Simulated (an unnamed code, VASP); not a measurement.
# Cu2O (Cuprite) in two plane-wave programs, part 3 of 3

One calculation is typed for both programs; each brings its own data sets. How far apart do they land? The cell is taken from a series of runs on this material, whose earlier steps may have relaxed, scaled, displaced or heated it; both programs get it as it stands.

VASP 6.6.1 and the unnamed code.

So far: Starting point; VASP: zone-centre phonons, LDA.

## 3. The unnamed code: zone-centre phonons, LDA

Level of this step: the unnamed code beside VASP: Kohn-Sham DFT, plane waves, LDA (unnamed code).

The unnamed code runs on its PAW soft_1 files.

The same cell, functional (in two slightly different forms) and mesh now go to the unnamed code, which takes its cutoff from its data sets.

Input file input.yaml:

```yaml
crystal:
  lattice:
    - [4.1923773003, 0.0, 0.0]
    - [0.0, 4.1923773003, 0.0]
    - [0.0, 0.0, 4.1923773003]
  atoms:
    - { symbol: O, position: [0.0, 0.0, 0.0] }
    - { symbol: O, position: [0.5, 0.5, 0.5] }
    - { symbol: Cu, position: [0.25, 0.25, 0.25] }
    - { symbol: Cu, position: [0.25, 0.75, 0.75] }
    - { symbol: Cu, position: [0.75, 0.75, 0.25] }
    - { symbol: Cu, position: [0.75, 0.25, 0.75] }
kpoints:
  mp_grid: { grid: [8, 8, 8] }
hamiltonian:
  xc: lda
  pseudopotentials: { kind: paw, paw: { folder: soft_1 }, xc_functional: pbe }
scf:
  occupations: { method: fixed }
output:
  eigenvalues: true
phonons:
  method: dfpt
  dielectric: true
  rigid_motions: translations
```

The run is started by

```bash
$ dft run input.yaml --threads 8 --pin off --max-ram 16384MiB --backend cpu --events-out ev --progress --plain --runs-dir out
```

Numbers of over 12 decimals in the logs are rounded to 6 here.

The program printed:

```text
Engine: dft, x86_64-unknown-linux-gnu
Pseudopotentials: kind: paw
Pseudopotential: O, paw, valence charge 6, recommended cutoff 420 eV (normal), soft_1/O.paw
Pseudopotential: Cu, paw, valence charge 19, recommended cutoff 420 eV (normal), soft_1/Cu.paw
Functional definition: SPW92
  exchange = slater_x
  correlation = pw_c
Crystal: 6 atoms, lattice volume = 73.685 Å³
Basis set: ecut = 420 eV, 1419 PW (Γ), exchange–correlation on 60×60×60 points (8 copies of the dense FFT grid, shifted against one another)
Bands: 53, of which v1, the nominal top of the filled ones, is band 44 counted from 1 (43 counted from 0)
Symmetry: 48 space group operations
k-points: 150 of 512 (irreducible under 2 space group operations, time reversal used)
Non-local potential: O, projectors of the file, l = 0: 2, l = 1: 2, l = 2: 1
Non-local potential: Cu, projectors of the file, l = 0: 3, l = 1: 2, l = 2: 3, l = 3: 1
PAW form: soft (Blöchl's): semilocal exchange-correlation on the pseudo side does not see the compensation charge
PAW frozen core: O, regenerated for the run's functional, and the local potential with it (the file was generated under x = pbe(κ = 0.804, μ = 0.219515), c = pbe(β = 0.066725))
PAW frozen core: Cu, regenerated for the run's functional, and the local potential with it (the file was generated under x = pbe(κ = 0.804, μ = 0.219515), c = pbe(β = 0.066725))
PAW one-centre angular grid: O, 110 points (default); XC on 64 Gauss nodes
PAW one-centre angular grid: Cu, 590 points (default); XC on 64 Gauss nodes
Initial density: superposition of atomic densities (chi_scale 0.1, normalization cell, long waves kept (reshape's long-wave potential 0.00 eV rms))
Initial wavefunctions: pseudopotential atomic-orbital guess
Functional: x = slater, c = lda
SCF iter   1: F=—  HF=-27331.062573 eV  |F-HF|=—  |Δ(HF+E_count)|=         —  Δρ=9.36e-2  dr2=3.31e0  ethr=3.10e-3  ⟨swp⟩=4.0  Hψ=21545  notcnv=0  defer=746
preconditioner: auto → Resta (q_TF=auto, 2.810 Å⁻¹)  ε∞=11.3  [insulator: Δε(μ)=0.393 eV  Ē_g=10.066 eV  n_scr=26 (ndim 8)  ℏωp=32.4 eV  f_vac=0.001  ε∞_Penn≈11.3]
SCF iter   2: F=—  HF=-27330.722827 eV  |F-HF|=—  |Δ(HF+E_count)|=   3.40e-1  Δρ=2.56e-2  dr2=1.72e-1  ethr=3.10e-3  ⟨swp⟩=2.0  Hψ=13608  notcnv=0  defer=794
SCF iter   3: F=—  HF=-27330.738921 eV  |F-HF|=—  |Δ(HF+E_count)|=   1.61e-2  Δρ=4.23e-2  dr2=6.87e-1  ethr=1.95e-4  ⟨swp⟩=2.3  Hψ=14534  notcnv=0  defer=962
SCF iter   4: F=—  HF=-27330.643534 eV  |F-HF|=—  |Δ(HF+E_count)|=   9.54e-2  Δρ=6.95e-3  dr2=2.09e-2  ethr=1.95e-4  ⟨swp⟩=2.1  Hψ=15217  notcnv=0  defer=1007
SCF iter   5: F=—  HF=-27330.630044 eV  |F-HF|=—  |Δ(HF+E_count)|=   1.35e-2  Δρ=2.38e-3  dr2=2.47e-3  ethr=2.37e-5  ⟨swp⟩=2.0  Hψ=13821  notcnv=0  defer=1031
SCF iter   6: F=—  HF=-27330.632723 eV  |F-HF|=—  |Δ(HF+E_count)|=   2.68e-3  Δρ=8.83e-4  dr2=5.49e-4  ethr=2.81e-6  ⟨swp⟩=2.0  Hψ=11715  notcnv=0  defer=1034
SCF iter   7: F=—  HF=-27330.632657 eV  |F-HF|=—  |Δ(HF+E_count)|=   6.61e-5  Δρ=2.18e-4  dr2=2.92e-5  ethr=6.23e-7  ⟨swp⟩=2.1  Hψ=8938  notcnv=0  defer=479
SCF iter   8: F=—  HF=-27330.632661 eV  |F-HF|=—  |Δ(HF+E_count)|=   4.40e-6  Δρ=1.13e-4  dr2=4.75e-6  ethr=3.32e-8  ⟨swp⟩=2.1  Hψ=11389  notcnv=0  defer=448
SCF iter   9: F=—  HF=-27330.632663 eV  |F-HF|=—  |Δ(HF+E_count)|=   1.96e-6  Δρ=9.76e-6  dr2=5.44e-8  ethr=5.40e-9  ⟨swp⟩=2.4  Hψ=9709  notcnv=0  defer=448
SCF iter  10: F=—  HF=-27330.632663 eV  |F-HF|=—  |Δ(HF+E_count)|=   2.69e-9  Δρ=2.77e-6  dr2=6.46e-9  ethr=6.18e-11  ⟨swp⟩=1.5  Hψ=8955  notcnv=0  defer=448
SCF iter  11: F=-27330.632663 eV  HF=-27330.632663 eV  |F-HF|=1.46e-11  |Δ(HF+E_count)|=  7.39e-10  Δρ=3.61e-7  dr2=9.40e-11  ethr=1.00e-12  ⟨swp⟩=10.2  Hψ=46281  notcnv=0
SCF 1 converged in 11 iterations: F = -27330.632663 eV  dr2 = 9.40e-11
  greatest PAW one-centre occupation: 1.000 electrons in one spin orbital (limit 2), on the Cu atom at site 5 (counted from 0), in its partial waves of l = 0
DFPT response loops at Γ: preconditioner auto → Resta (q_TF=auto, 2.810 Å⁻¹)  ε∞=9.6 (no band partly filled); β = 1.00, the filter's whole step (`scf.mixing.beta` (0.50) is not read by the response loops at its default; to damp them type it under 1.00, their step now; it binds the ground state too); Broyden in place of MSR1
── the response to a field inside a basis, on 10×10×10 k-points: an SCF that follows is theirs, and a resumed run solves both again ──
Bands: 45, of which v1, the nominal top of the filled ones, is band 44 counted from 1 (43 counted from 0)
k-points: 35
Initial density: handed on by an earlier stage of this run
Initial wavefunctions: pseudopotential atomic-orbital guess (no wavefunctions were taken with the density)
Eigensolver: Dense (35 Hₖ)
SCF iter   1: F=—  HF=-27330.564718 eV  |F-HF|=—  |Δ(HF+E_count)|=         —  Δρ=3.79e-4  dr2=2.73e-5  ethr=1.00e-1
preconditioner: auto → Resta (q_TF=auto, 2.810 Å⁻¹)  ε∞=27.6  [insulator: Δε(μ)=0.675 eV  Ē_g=6.280 eV  n_scr=26 (ndim 8)  ℏωp=32.4 eV  f_vac=0.015  ε∞_Penn≈27.6]
SCF iter   2: F=—  HF=-27330.564734 eV  |F-HF|=—  |Δ(HF+E_count)|=   1.67e-5  Δρ=5.89e-4  dr2=1.34e-4  ethr=3.11e-8
SCF iter   3: F=—  HF=-27330.564735 eV  |F-HF|=—  |Δ(HF+E_count)|=   6.98e-7  Δρ=1.97e-4  dr2=1.20e-5  ethr=3.11e-8
SCF iter   4: F=—  HF=-27330.564718 eV  |F-HF|=—  |Δ(HF+E_count)|=   1.76e-5  Δρ=5.04e-5  dr2=8.59e-7  ethr=1.37e-8
SCF iter   5: F=—  HF=-27330.564719 eV  |F-HF|=—  |Δ(HF+E_count)|=   1.24e-6  Δρ=2.84e-5  dr2=1.66e-7  ethr=9.76e-10
SCF iter   6: F=-27330.564719 eV  HF=-27330.564719 eV  |F-HF|=1.63e-8  |Δ(HF+E_count)|=   5.63e-7  Δρ=8.60e-6  dr2=4.06e-8  ethr=1.89e-10
SCF 1 converged in 6 iterations: F = -27330.564719 eV  dr2 = 4.06e-8
DFPT response loops at Γ: preconditioner auto → Resta (q_TF=auto, 2.810 Å⁻¹)  ε∞=9.4 (no band partly filled); β = 1.00, the filter's whole step (`scf.mixing.beta` (0.50) is not read by the response loops at its default; to damp them type it under 1.00, their step now; it binds the ground state too); Broyden in place of MSR1
WARN: field response: ε∞ stands inside a basis, on 10×10×10 points; the force constants stand on the 8×8×8 k-mesh, whose period is 8.94 times the interband length at k = (0.0000, 0.0000, 0.0000), direct gap 0.654 eV, under 14: take them and everything formed from them as unconverged, and compare with a denser kpoints.mp_grid
SCF converged after 11 iterations
Free energy (F): -27330.632663 eV
Harris-Foulkes:  -27330.632663 eV  (|F-HF|=1.46e-11)
Internal energy: -27330.632663 eV  (E = F + TS)
E sigma→0 (E₀):  -27330.632663 eV
Fermi energy:    11.108337 eV
--- Per-component energies (eV) ---
  E_band       = -1820.595881
  E_kinetic    = 1380.605459
  E_local      = -21226.019598  (includes V_loc(G=0)·N_el)
  E_nonlocal   = 3702.277655
  E_hartree    = 8964.144556
  E_xc         = -410.111962
  E_vxc        = -530.070065  (∫ρ·V_xc dr)
  E_paw        = -7295.670650  (= ΣΔE_a)
  E_vpaw       = -3075.681626  (= ΣTr[D̂ρ^β])
  E_aug_tail   = 0.004209  (compensation charges beyond the density's cutoff)
  E_ewald      = -12447.854819
  E_core_change = 1.992487  (= ΣΔE_core)
  E_smearing   = -0.000000  (= −TS)
  E_closure    = -0.000000  (closes the sum)
  Σ components = -27330.632663   (vs F -27330.632663, Δ=0.00e0)
--- Band table (eV; the first three rows and the last of 150) ---
  k-point 0: bands = [... 40 lower, 9.4426, 11.1083, 11.1083, 11.1083, 11.7622, 12.1490, 12.1490, 19.2516, ... 5 higher]
  k-point 1: bands = [... 40 lower, 9.4260, 10.4315, 11.0658, 11.0658, 11.9004, 12.4230, 12.8787, 18.9163, ... 5 higher]
  k-point 2: bands = [... 40 lower, 9.4496, 9.6056, 10.9436, 10.9436, 12.2940, 13.1281, 13.7085, 18.1383, ... 5 higher]
  k-point 149: bands = [... 40 lower, 10.0426, 10.5016, 10.5016, 10.5016, 13.4554, 13.4554, 13.4554, 16.1221, ... 5 higher]
--- Phonons (Γ-DFPT): 2 representative perturbations + reference, on 150 of 512 k-points (Σ response iterations 8) ---
  k mesh reduced under 2 symmetry operations, with k and −k counted as one. Each operation leaves every solved perturbation unchanged. A smaller set is not considered because the run solves the response to a homogeneous field
  ASR residual: 1.216e-4 → 0.000e0 eV/Å²; symmetrization residual: 2.173e-6 eV/Å²
  ASR residual per site (eV/Å²): 6.26e-5 6.26e-5 1.22e-4 1.22e-4 1.22e-4 1.22e-4
  Γ frequencies (cm⁻¹): 0.00 0.00 0.00 66.06 66.06 66.06 81.86 81.86 154.53 154.53 154.53 362.69 541.45 541.45 541.45 660.77 660.77 660.77
  ε∞ (high-frequency dielectric tensor):
        9.647990     0.000000     0.000000
        0.000000     9.647990     0.000000
        0.000000     0.000000     9.647990
  ε⁰ (static dielectric tensor: ions relaxed, cell fixed):
       10.558998     0.000000     0.000000
        0.000000    10.558998    -0.000000
        0.000000    -0.000000    10.558998
  ε⁰ − ε∞ (ionic part):
        0.911008     0.000000     0.000000
        0.000000     0.911008    -0.000000
        0.000000    -0.000000     0.911008
  softest optical mode at Γ: 66.06 cm⁻¹; the repairs (sum rule, projections) moved no ω² at Γ by more than (1.31 cm⁻¹)²
  Born effective charges Z* (e; rows j = field, columns β = displacement):
    site 0:
        -1.66633   -0.00000    0.00000
        -0.00000   -1.66633   -0.00000
        -0.00000    0.00000   -1.66633
    site 1:
        -1.66633   -0.00000    0.00000
        -0.00000   -1.66633   -0.00000
        -0.00000    0.00000   -1.66633
    site 2:
         0.83316    0.37275    0.37275
         0.37275    0.83316    0.37275
         0.37275    0.37275    0.83316
    site 3:
         0.83316   -0.37275   -0.37275
        -0.37275    0.83316    0.37275
        -0.37275    0.37275    0.83316
    site 4:
         0.83316    0.37275   -0.37275
         0.37275    0.83316   -0.37275
        -0.37275   -0.37275    0.83316
    site 5:
[...]
Z* charge neutrality: 2.694e-3 e pre-enforcement
  solved inside a basis spanned on kpoints, on 10×10×10 k-points transformed towards the longest dipole: ε∞ is read to err by 4.9e-2, Z* by 2.1e-2 e (field_mesh: kpoints solves on kpoints); Z* is corrected for what the basis lacks
  optical modes at Γ without the LO–TO term, one row a degenerate level:
      ω (cm⁻¹)  modes    IR ((D/Å)²/amu)
[...]
optical modes at Γ + LO–TO along q̂ = [1.0000, 0.0000, 0.0000]:
      ω (cm⁻¹)  modes    IR ((D/Å)²/amu)
[...]
optical modes at Γ + LO–TO along q̂ = [0.0000, 1.0000, 0.0000]:
      ω (cm⁻¹)  modes    IR ((D/Å)²/amu)
[...]
optical modes at Γ + LO–TO along q̂ = [0.0000, 0.0000, 1.0000]:
      ω (cm⁻¹)  modes    IR ((D/Å)²/amu)
         66.06      3             0.0000
         81.86      2             0.0000
        154.53      2             0.5002
        156.79      1             0.2197
        362.69      1             0.0000
        541.45      3             0.0000
        660.77      2            18.3390
        681.31      1             9.1998
```

It took 58 s on 8 threads of AMD EPYC 7B13 (Zen 3), shared host; peak memory 2.5 GiB.

Reading the cycles: dr2 is the Hartree energy of the density residual (eV), the measure of convergence; HF is the Harris–Foulkes estimate of the energy, which meets the free energy F at convergence.

## 4. Comparison

Known differences besides the potentials themselves: the two LDA forms differ slightly; fixed occupations in the unnamed code, narrow Gaussian smearing in VASP; VASP's response is taken on the typed mesh, the unnamed code refines its own for the field response alone; the data sets hold 88 valence electrons in the unnamed code (on its PAW soft_1 files) and 56 in VASP; the cutoff is 420 eV in the unnamed code and 600 eV in VASP; VASP's log shows a relativistic correction to its local exchange, the unnamed code's none. Total energies have different zeros and are not compared.

The two programs side by side:

```tsv
quantity	unnamed code	VASP	difference
ε∞ xx	9.65	9.88	-2.30 %
ε∞ yy	9.65	9.88	-2.30 %
ε∞ zz	9.65	9.88	-2.30 %
Born charge of O1 (mean of the diagonal) (e)	-1.67	-1.70	+0.04
Born charge of Cu3 (mean of the diagonal) (e)	0.83	0.85	-0.02
optical mode 1 to 3 (cm⁻¹)	66.1	64.6	+2.24 %
optical mode 4 to 5 (cm⁻¹)	81.9	81.0	+1.07 %
optical mode 6 to 8 (cm⁻¹)	154.5	152.2	+1.56 %
optical mode 9 (cm⁻¹)	362.7	373.5	-2.91 %
optical mode 10 to 12 (cm⁻¹)	541.5	555.1	-2.45 %
optical mode 13 to 15 (cm⁻¹)	660.8	678.4	-2.60 %
```

Modes are paired by rising frequency, not by their patterns, so a pair may set unlike modes beside each other; they are those without the splitting of longitudinal modes.

## 5. Summary of results

```yaml
r_m_s_difference_of_the_optical_zone_centre_modes_each_program_s_sorted_by_frequency_zone_centre_phonons_lda: 10 cm⁻¹
difference_in_optical_mode_9_zone_centre_phonons_lda: -2.9 %
```

The r.m.s. difference of the optical zone-centre modes, each program's sorted by frequency is 10 cm⁻¹ (zone-centre phonons, LDA). The data sets hold unlike numbers of valence electrons (88 in the unnamed code and 56 in VASP), so part of the differences may come from the potentials. Among the rows given in per cent, the largest difference of the zone-centre phonons, LDA pair is in optical mode 9, -2.9 %. How closely two codes agree says nothing of how well the functional describes the real material.

[Lines on the potential files, build, host, timing and source positions are cut from VASP's logs without a mark.]

[Logs are printed without paths, hosts, clocks, repeated set-up lines and the standing remarks that a program may print on its own settings, such as how far it seeks lower states.]

[Hosts, paths, dates, database ids (printed as entryN), source tags and the programs' standing remarks are cut or masked in the printed files.]

[VASP runs that did not converge can be left out without a line of their own.]
